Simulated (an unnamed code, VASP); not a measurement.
# B16O23 (V_O1) in two plane-wave programs, part 2 of 2

One calculation is typed for both programs; each brings its own data sets. How far apart do they land? The cell is taken from a series of runs on this material, whose earlier steps may have relaxed, scaled, displaced or heated it; both programs get it as it stands.

VASP 6.6.1 and the unnamed code.

So far: Starting point; VASP: single point, PBE0 form with 32.9 % exact exchange.

## 3. The unnamed code: single point, PBE0 form with 32.9 % exact exchange

Level of this step: the unnamed code beside VASP: Kohn-Sham DFT, plane waves, PBE0 form with 32.9 % exact exchange (unnamed code).

The unnamed code runs on its default PAW (the set named soft_2) files.

The same cell, functional and mesh now go to the unnamed code.

Contents of input.yaml:

```yaml
crystal:
  checkpoint: "../q0.relax.run"
  host: checkpoint
basis:
  ecutwfc: 420
  xc_grid: 2
hamiltonian:
  xc: { preset: pbe0, exx: 0.329 }
kpoints:
  mp_grid: { grid: [1, 1, 1] }
scf:
  occupations: { method: fixed }
  max_iter: 100
output:
  forces: true
  charged_corrections:
    epsilon: [3.12, 2.97, 3.02]
    static_epsilon: [6.32, 6.24, 6.26]
    defect_position: [0.622402, 0.377588, 0.622412]
  eigenvalues: true
  eigenstates: { localisation: true }
  populations: true
checkpoint:
  read: "../q0.relax.run"
  write: "../q0.hyb.run"
  compress: false
  write_wavefunctions: false
  write_every: 100000
```

Command:

```bash
$ dft run input.yaml --threads 4 --pin off --max-ram 9420MiB --backend cpu --events-out ev --progress --plain --runs-dir out
```

Numbers of over 12 decimals in the logs are rounded to 6 here.

What it wrote:

```text
Warning: checkpoint.read: hamiltonian.xc differs: saved pbesol, current {"exchange":"pbe","correlation":"pbe","exx":{"coeff":0.329,"omega":null}}; the SCF iterates under this deck's functional from the saved state
crystal.checkpoint: the structure is that of <dir>, a `relax` run, at its step 6: its result, under pbesol at a charge of 0 e; 39 atoms read, 0 with a starting moment; this deck's functional is {"exchange":"pbe","correlation":"pbe","exx":{"coeff":0.329,"omega":null}}; crystal.structure_sha256 for this input is
Engine: dft, aarch64-unknown-linux-gnu
Pseudopotentials: kind: paw
Pseudopotential: B, paw, valence charge 3, recommended cutoff 420 eV (normal), B.paw
Pseudopotential: O, paw, valence charge 6, recommended cutoff 420 eV (normal), O.paw
Functional definition: unnamed
  parameter a_1 = 0.329
  exchange = (1 - a_1)*pbe_x + a_1*exact_x
  correlation = pbe_c
davidson cushion auto → on  (no smearing: the cushion is to keep the highest requested band from converging to the state above it; pin scf.eigensolver.cushion to override)
Crystal: 39 atoms, lattice volume = 299.248 Å³
Basis set: ecut = 420 eV, 5865 PW (Γ), exchange–correlation on 90×120×128 points (8 copies of the dense FFT grid, shifted against one another)
Bands: 132, of which v1, the nominal top of the filled ones, is band 93 counted from 1 (92 counted from 0)
Symmetry: 1 space group operations
Space group: P1 (ITA 1), of the structure as read, at distance tolerance 6.7e-5 Å
k-points: 1
Non-local potential: B, projectors of the file, l = 0: 2, l = 1: 2, l = 2: 1
Non-local potential: O, projectors of the file, l = 0: 2, l = 1: 2, l = 2: 1
PAW form: soft (Blöchl's): semilocal exchange-correlation on the pseudo side does not see the compensation charge
PAW frozen core: B, regenerated for the run's functional, and the local potential with it (the file was generated under x = pbe(κ = 0.804, μ = 0.219515), c = pbe(β = 0.066725))
PAW frozen core: O, regenerated for the run's functional, and the local potential with it (the file was generated under x = pbe(κ = 0.804, μ = 0.219515), c = pbe(β = 0.066725))
PAW one-centre angular grid: B, 110 points (default); XC on 64 Gauss nodes
PAW one-centre angular grid: O, 110 points (default); XC on 64 Gauss nodes
Initial density: read from a saved state, or passed on in memory by an earlier SCF of this step, an earlier step, the calling program or the single point that the run made first
Initial wavefunctions: pseudopotential atomic-orbital guess
Functional: x = pbe(κ = 0.804, μ = 0.219515), c = pbe(β = 0.066725), warm-up for x = 0.671 pbe(κ = 0.804, μ = 0.219515) + 0.329 exact, c = pbe(β = 0.066725)
iter 1 solved again at ethr=1.69e-4 eV; its pass at ethr=1.00e-1 eV (dr2=3.15e-1 eV) is discarded
SCF iter   1: F=—  HF=-15576.202889 eV  |F-HF|=—  |Δ(HF+E_count)|=         —  Δρ=1.27e-2  dr2=3.26e-1  ethr=1.69e-4  ⟨swp⟩=7.0  Hψ=934  notcnv=0
preconditioner: auto → none  [insulator: Δε(μ)=6.933 eV  Ē_g=19.109 eV  n_scr=86 (ndim 8)  ℏωp=29.3 eV  f_vac=0.051]
iter 2 solved again at ethr=1.47e-5 eV; its pass at ethr=1.69e-4 eV (dr2=2.74e-2 eV) is discarded
SCF iter   2: F=—  HF=-15576.109948 eV  |F-HF|=—  |Δ(HF+E_count)|=   9.29e-2  Δρ=3.88e-3  dr2=2.78e-2  ethr=1.47e-5  ⟨swp⟩=2.0  Hψ=664  notcnv=0
SCF iter   3: F=-15576.100258 eV  HF=-15576.100589 eV  |F-HF|=3.31e-4  |Δ(HF+E_count)|=   9.36e-3  Δρ=7.75e-4  dr2=1.35e-3  ethr=1.47e-5  ⟨swp⟩=3.0  Hψ=322  notcnv=0
SCF 1 stopped early in 3 iterations: F = -15576.100258 eV  dr2 = 1.35e-3
  greatest PAW one-centre occupation: 0.862 electrons in one spin orbital (limit 2), on the O atom at site 20 (counted from 0), in its partial waves of l = 0
Initial density: handed on by an earlier stage of this run
Initial wavefunctions: those handed on with the density
Functional: x = 0.671 pbe(κ = 0.804, μ = 0.219515) + 0.329 exact, c = pbe(β = 0.066725)
Exchange kernel: α = 0.3290, full range, Wigner–Seitz truncation, v(0) = 1529.9089 eV·Å³, q-mesh 1×1×1, nearest image of the exchange supercell L = 6.20 Å, pair-density grid 30×40×45, without the augmentation charges, whose exchange is taken in its separable form (sized by the pseudopotential files, 40×40×60 at the most)
Frozen-core exchange: fock
SCF iter   1: F=—  HF=-15579.806517 eV  |F-HF|=—  |Δ(HF+E_count)|=         —  Δρ=1.16e-2  dr2=2.62e-1  ethr=7.25e-6  ⟨swp⟩=8.0  Hψ=700  notcnv=0
preconditioner: auto → none  [insulator: Δε(μ)=10.035 eV  Ē_g=23.730 eV  n_scr=86 (ndim 8)  ℏωp=29.3 eV  f_vac=0.055]
SCF iter   2: F=—  HF=-15579.705407 eV  |F-HF|=—  |Δ(HF+E_count)|=   1.01e-1  Δρ=5.19e-3  dr2=4.99e-2  ethr=7.25e-6  ⟨swp⟩=4.0  Hψ=470  notcnv=0
SCF iter   3: F=—  HF=-15579.852709 eV  |F-HF|=—  |Δ(HF+E_count)|=   1.47e-1  Δρ=2.03e-3  dr2=1.07e-2  ethr=7.25e-6  ⟨swp⟩=4.0  Hψ=445  notcnv=0
SCF iter   4: F=—  HF=-15579.849152 eV  |F-HF|=—  |Δ(HF+E_count)|=   3.56e-3  Δρ=4.00e-4  dr2=7.65e-4  ethr=5.18e-6  ⟨swp⟩=3.0  Hψ=362  notcnv=0
SCF iter   5: F=—  HF=-15579.851654 eV  |F-HF|=—  |Δ(HF+E_count)|=   2.50e-3  Δρ=2.93e-4  dr2=1.97e-4  ethr=2.11e-7  ⟨swp⟩=5.0  Hψ=458  notcnv=0
SCF iter   6: F=-15579.851604 eV  HF=-15579.851607 eV  |F-HF|=2.73e-6  |Δ(HF+E_count)|=   4.68e-5  Δρ=8.15e-5  dr2=3.22e-5  ethr=9.35e-8  ⟨swp⟩=2.0  Hψ=291  notcnv=0
SCF 2 stopped early in 6 iterations: F = -15579.851604 eV  dr2 = 3.22e-5
  Residual-converged pass: ⟨swp⟩=4.0  Hψ=414  notcnv=0  max |occ|·‖R‖ = 5.0e-6 eV (tolerance 6.7e-6 eV)  dr2=3.14e-5  dr2_onsite=1.20e-6  max |Δocc| = 0.0e0
  greatest PAW one-centre occupation: 0.867 electrons in one spin orbital (limit 2), on the O atom at site 20 (counted from 0), in its partial waves of l = 0
hybrid outer 1: dexx = +1.816e-1 eV, tail = 2.34e-4 eV
Exchange kernel: α = 0.3290, full range, Wigner–Seitz truncation, v(0) = 1529.9089 eV·Å³, q-mesh 1×1×1, nearest image of the exchange supercell L = 6.20 Å, pair-density grid 30×40×45, without the augmentation charges, whose exchange is taken in its separable form (sized by the pseudopotential files, 40×40×60 at the most)
Frozen-core exchange: fock
SCF iter   1: F=—  HF=-15579.850338 eV  |F-HF|=—  |Δ(HF+E_count)|=         —  Δρ=1.15e-4  dr2=3.02e-5  ethr=6.30e-7  ⟨swp⟩=5.0  Hψ=351  notcnv=0
preconditioner: auto → none  [insulator: Δε(μ)=10.111 eV  Ē_g=23.693 eV  n_scr=86 (ndim 8)  ℏωp=29.3 eV  f_vac=0.062]
SCF iter   2: F=—  HF=-15579.850329 eV  |F-HF|=—  |Δ(HF+E_count)|=   8.61e-6  Δρ=2.58e-5  dr2=1.08e-6  ethr=1.39e-8  ⟨swp⟩=4.0  Hψ=367  notcnv=0
SCF iter   3: F=—  HF=-15579.850333 eV  |F-HF|=—  |Δ(HF+E_count)|=   3.78e-6  Δρ=1.46e-5  dr2=3.14e-7  ethr=2.55e-10  ⟨swp⟩=7.0  Hψ=499  notcnv=0
SCF iter   4: F=—  HF=-15579.850333 eV  |F-HF|=—  |Δ(HF+E_count)|=   8.05e-8  Δρ=2.80e-6  dr2=2.68e-8  ethr=1.47e-10  ⟨swp⟩=3.0  Hψ=374  notcnv=0
SCF iter   5: F=-15579.850333 eV  HF=-15579.850333 eV  |F-HF|=8.12e-9  |Δ(HF+E_count)|=   1.05e-7  Δρ=2.61e-6  dr2=1.10e-8  ethr=7.57e-12  ⟨swp⟩=7.0  Hψ=498  notcnv=0
SCF 3 converged in 5 iterations: F = -15579.850333 eV  dr2 = 1.10e-8
  Residual-converged pass: ⟨swp⟩=2.0  Hψ=243  notcnv=0  max |occ|·‖R‖ = 1.5e-6 eV (tolerance 2.0e-6 eV)  dr2=1.10e-8  dr2_onsite=7.83e-10  max |Δocc| = 0.0e0
hybrid outer 2: dexx = +4.948e-6 eV, tail = 8.53e-8 eV, Δε = 3.02e-3 eV (about 6.45e-5 eV left of the loop's levels), ΔF = 6.15e-3 eV/Å (tail 5.48e-4)
hybrid SCF converged: 2 outer / 11 inner (+3 warm-up), last move |dexx| = 4.95e-6 eV, tail = 8.53e-8 eV
Stability not checked: this state was not tested for a lower state beside it, because the functional holds exact exchange (a hybrid, or Hartree-Fock), whose exchange loop this test does not read (fock_operator; see scf.lower_state_search)
Free energy (F): -15579.850334 eV
Frozen-core exchange: fock
Harris-Foulkes:  -15579.850334 eV  (|F-HF|=8.12e-9)
Internal energy: -15579.850334 eV  (E = F + TS)
E sigma→0 (E₀):  -15579.850334 eV
Fermi energy:    4.470057 eV
--- Per-component energies (eV) ---
  E_band       = -1012.853730
  E_kinetic    = 4886.643579
  E_local      = -9671.961822  (includes V_loc(G=0)·N_el)
  E_nonlocal   = 1252.778815
  E_hartree    = 3377.189141
  E_xc         = -1546.841420
  E_vxc        = -1941.598147  (∫ρ·V_xc dr)
  E_exx        = -816.757198  (= α·E_x^exact, valence–valence)
  E_paw        = -4762.915723  (= ΣΔE_a)
  E_vpaw       = -659.644491  (= ΣTr[D̂ρ^β])
  E_aug_tail   = 0.058843  (compensation charges beyond the density's cutoff)
  E_ewald      = -8297.010807
  E_core_change = -1.033742  (= ΣΔE_core)
  E_smearing   = -0.000000  (= −TS)
  E_closure    = -0.000001  (closes the sum)
  Σ components = -15579.850334   (vs F -15579.850334, Δ=-1.82e-12)
--- Forces (eV/Å), atoms counted from 1 ---
  atom   1  B     -0.01335295    -0.01379151     0.00467419
  atom   2  B     -0.02399335    -0.02339655    -0.00411280
  atom   3  B     -0.02303408     0.00361293     0.00881479
  atom   4  B     -0.03092297    -0.03391106     0.04234035
  atom   5  B      0.02668299     0.00112529    -0.00587955
  atom   6  B      0.03206905     0.04897033     0.01638464
  atom   7  B      0.00668086     0.00400241     0.01186118
  atom   8  B     -0.12605849     0.06802056     0.08130174
  atom   9  B     -0.03214151     0.04851488     0.01581601
  atom  10  B      0.12748638     0.06791024     0.08150469
  atom  11  B     -0.02506532     0.00152636    -0.00484544
  atom  12  B     -0.00695426     0.00407128     0.01144081
  atom  13  B      0.02845341    -0.03292851     0.04316461
  atom  14  B      0.02507275    -0.02464567    -0.00526597
  atom  15  B      0.02171517     0.00409929     0.00903715
  atom  16  B      0.01201175    -0.01276255     0.00470222
  atom  17  O     -0.00046589    -0.20705563     0.09178977
  atom  18  O     -0.00021742    -0.24984968     0.16679005
  atom  19  O     -0.00073456    -0.23359927     0.17234536
  atom  20  O      0.00245841    -0.20764605     0.09209325
  atom  21  O     -0.00036693     0.23784709     0.15173531
  atom  22  O     -0.00689222     0.16598990     0.15942123
  atom  23  O      0.00767910     0.16527057     0.15954646
  atom  24  O     -0.07381442     0.06796126    -0.09917252
[...]
atom  32  O     -0.06904695    -0.03809595    -0.06828433
  atom  33  O     -0.04954408    -0.03172389    -0.06971646
  atom  34  O     -0.05835312     0.00801426    -0.14862309
  atom  35  O      0.05084519    -0.10312924    -0.12843481
  atom  36  O      0.08589850     0.05361019    -0.08034731
  atom  37  O      0.05585771     0.10278773     0.01134054
  atom  38  O      0.06081004     0.05040724    -0.06821757
  atom  39  O      0.07527909     0.06769045    -0.09964630
  max |Σ_I F_I| component: 2.82e-4 eV/Å
--- Band table (eV) ---
  k-point 0: bands = [... 89 lower, 2.9113, 3.0255, 3.0696, 4.4701, 14.5815, 14.8624, 15.1883, 15.7748, ... 35 higher]
--- Löwdin populations: 39 sites ---
  site symbol       q [e]
     0      B      2.3198
     1      B      2.3225
     2      B      2.3244
     3      B      2.3174
     4      B      2.3258
     5      B      2.3188
     6      B      2.3242
     7      B      2.5791
     8      B      2.3188
     9      B      2.5792
    10      B      2.3258
    11      B      2.3242
    12      B      2.3174
    13      B      2.3225
    14      B      2.3244
    15      B      2.3198
    16      O      6.4582
    17      O      6.4610
    18      O      6.4642
    19      O      6.4582
    20      O      6.4596
    21      O      6.4576
    22      O      6.4576
    23      O      6.3557
[...]
31      O      6.3585
    32      O      6.3588
    33      O      6.3581
    34      O      6.3681
    35      O      6.3597
    36      O      6.3564
    37      O      6.3598
    38      O      6.3558
  spilling = 0.007360 (of n_electrons = 186.000000)
```

Elapsed: 14 s, on 4 threads of Arm Neoverse V1, shared host; peak memory 0.67 GiB.

## 4. Differences

Known differences besides the potentials themselves: exact exchange at q = 0 is treated differently, which shows on coarse meshes; VASP keeps PBE cores, the unnamed code makes them for the functional; fixed occupations in the unnamed code, narrow Gaussian smearing in VASP; the cutoff is 420 eV in the unnamed code and 520 eV in VASP (PREC = Accurate, projectors in real space); VASP takes a coarser grid for exact exchange (PRECFOCK = Fast). Total energies have different zeros and are not compared.

Compared:

| quantity | unnamed code | VASP | difference |
| --- | --- | --- | --- |
| gap on the k mesh (eV) | 10.111 | 10.221 | -0.109 |

Forces on 10 of the 39 atoms, those with the largest forces and the largest differences (eV/Å; atoms numbered as in POSCAR):

```csv
atom,"unnamed code x, y, z","VASP x, y, z"
B4,"-0.031, -0.034, 0.042","-0.003, -0.004, 0.028"
B8,"-0.126, 0.068, 0.081","-0.063, 0.031, 0.057"
B10,"0.127, 0.068, 0.082","0.064, 0.030, 0.057"
O17,"0.000, -0.207, 0.092","0.008, -0.188, 0.080"
O18,"0.000, -0.250, 0.167","-0.002, -0.223, 0.151"
O19,"-0.001, -0.234, 0.172","-0.003, -0.207, 0.151"
O20,"0.002, -0.208, 0.092","-0.007, -0.188, 0.083"
O21,"0.000, 0.238, 0.152","-0.002, 0.213, 0.136"
O22,"-0.007, 0.166, 0.159","-0.002, 0.151, 0.146"
O23,"0.008, 0.165, 0.160","0.001, 0.152, 0.145"
```

The forces differ by 19 meV/Å r.m.s., which is 26.2 % of the r.m.s. force of 0.072 eV/Å (both taken over all components). A gap on the mesh is an upper bound, since the band edges may lie between its points.

## 5. What came out

* r.m.s. force difference (single point, PBE0 form with 32.9 % exact exchange): 19 meV/Å
* difference in gap on the k mesh (single point, PBE0 form with 32.9 % exact exchange): -0.11 eV

What this shows: The r.m.s. force difference is 19 meV/Å (single point, PBE0 form with 32.9 % exact exchange), beyond the 12 meV/Å picked in this series as the mark of a large difference. By the marks of this series, far apart in the single point, PBE0 form with 32.9 % exact exchange pair: the r.m.s. force difference, 19 meV/Å and the difference in gap on the k mesh, -0.11 eV. What causes the difference of the single point, PBE0 form with 32.9 % exact exchange pair stays open here. How closely two codes agree says nothing of how well the functional describes the real material.

[Lines on the potential files, build, host, timing and source positions are cut from VASP's logs without a mark.]

[Logs are printed without paths, hosts, clocks, repeated set-up lines and the standing remarks that a program may print on its own settings, such as how far it seeks lower states.]

[Hosts, paths, dates, database ids (printed as entryN), source tags and the programs' standing remarks are cut or masked in the printed files.]

[VASP runs that did not converge can be left out without a line of their own.]
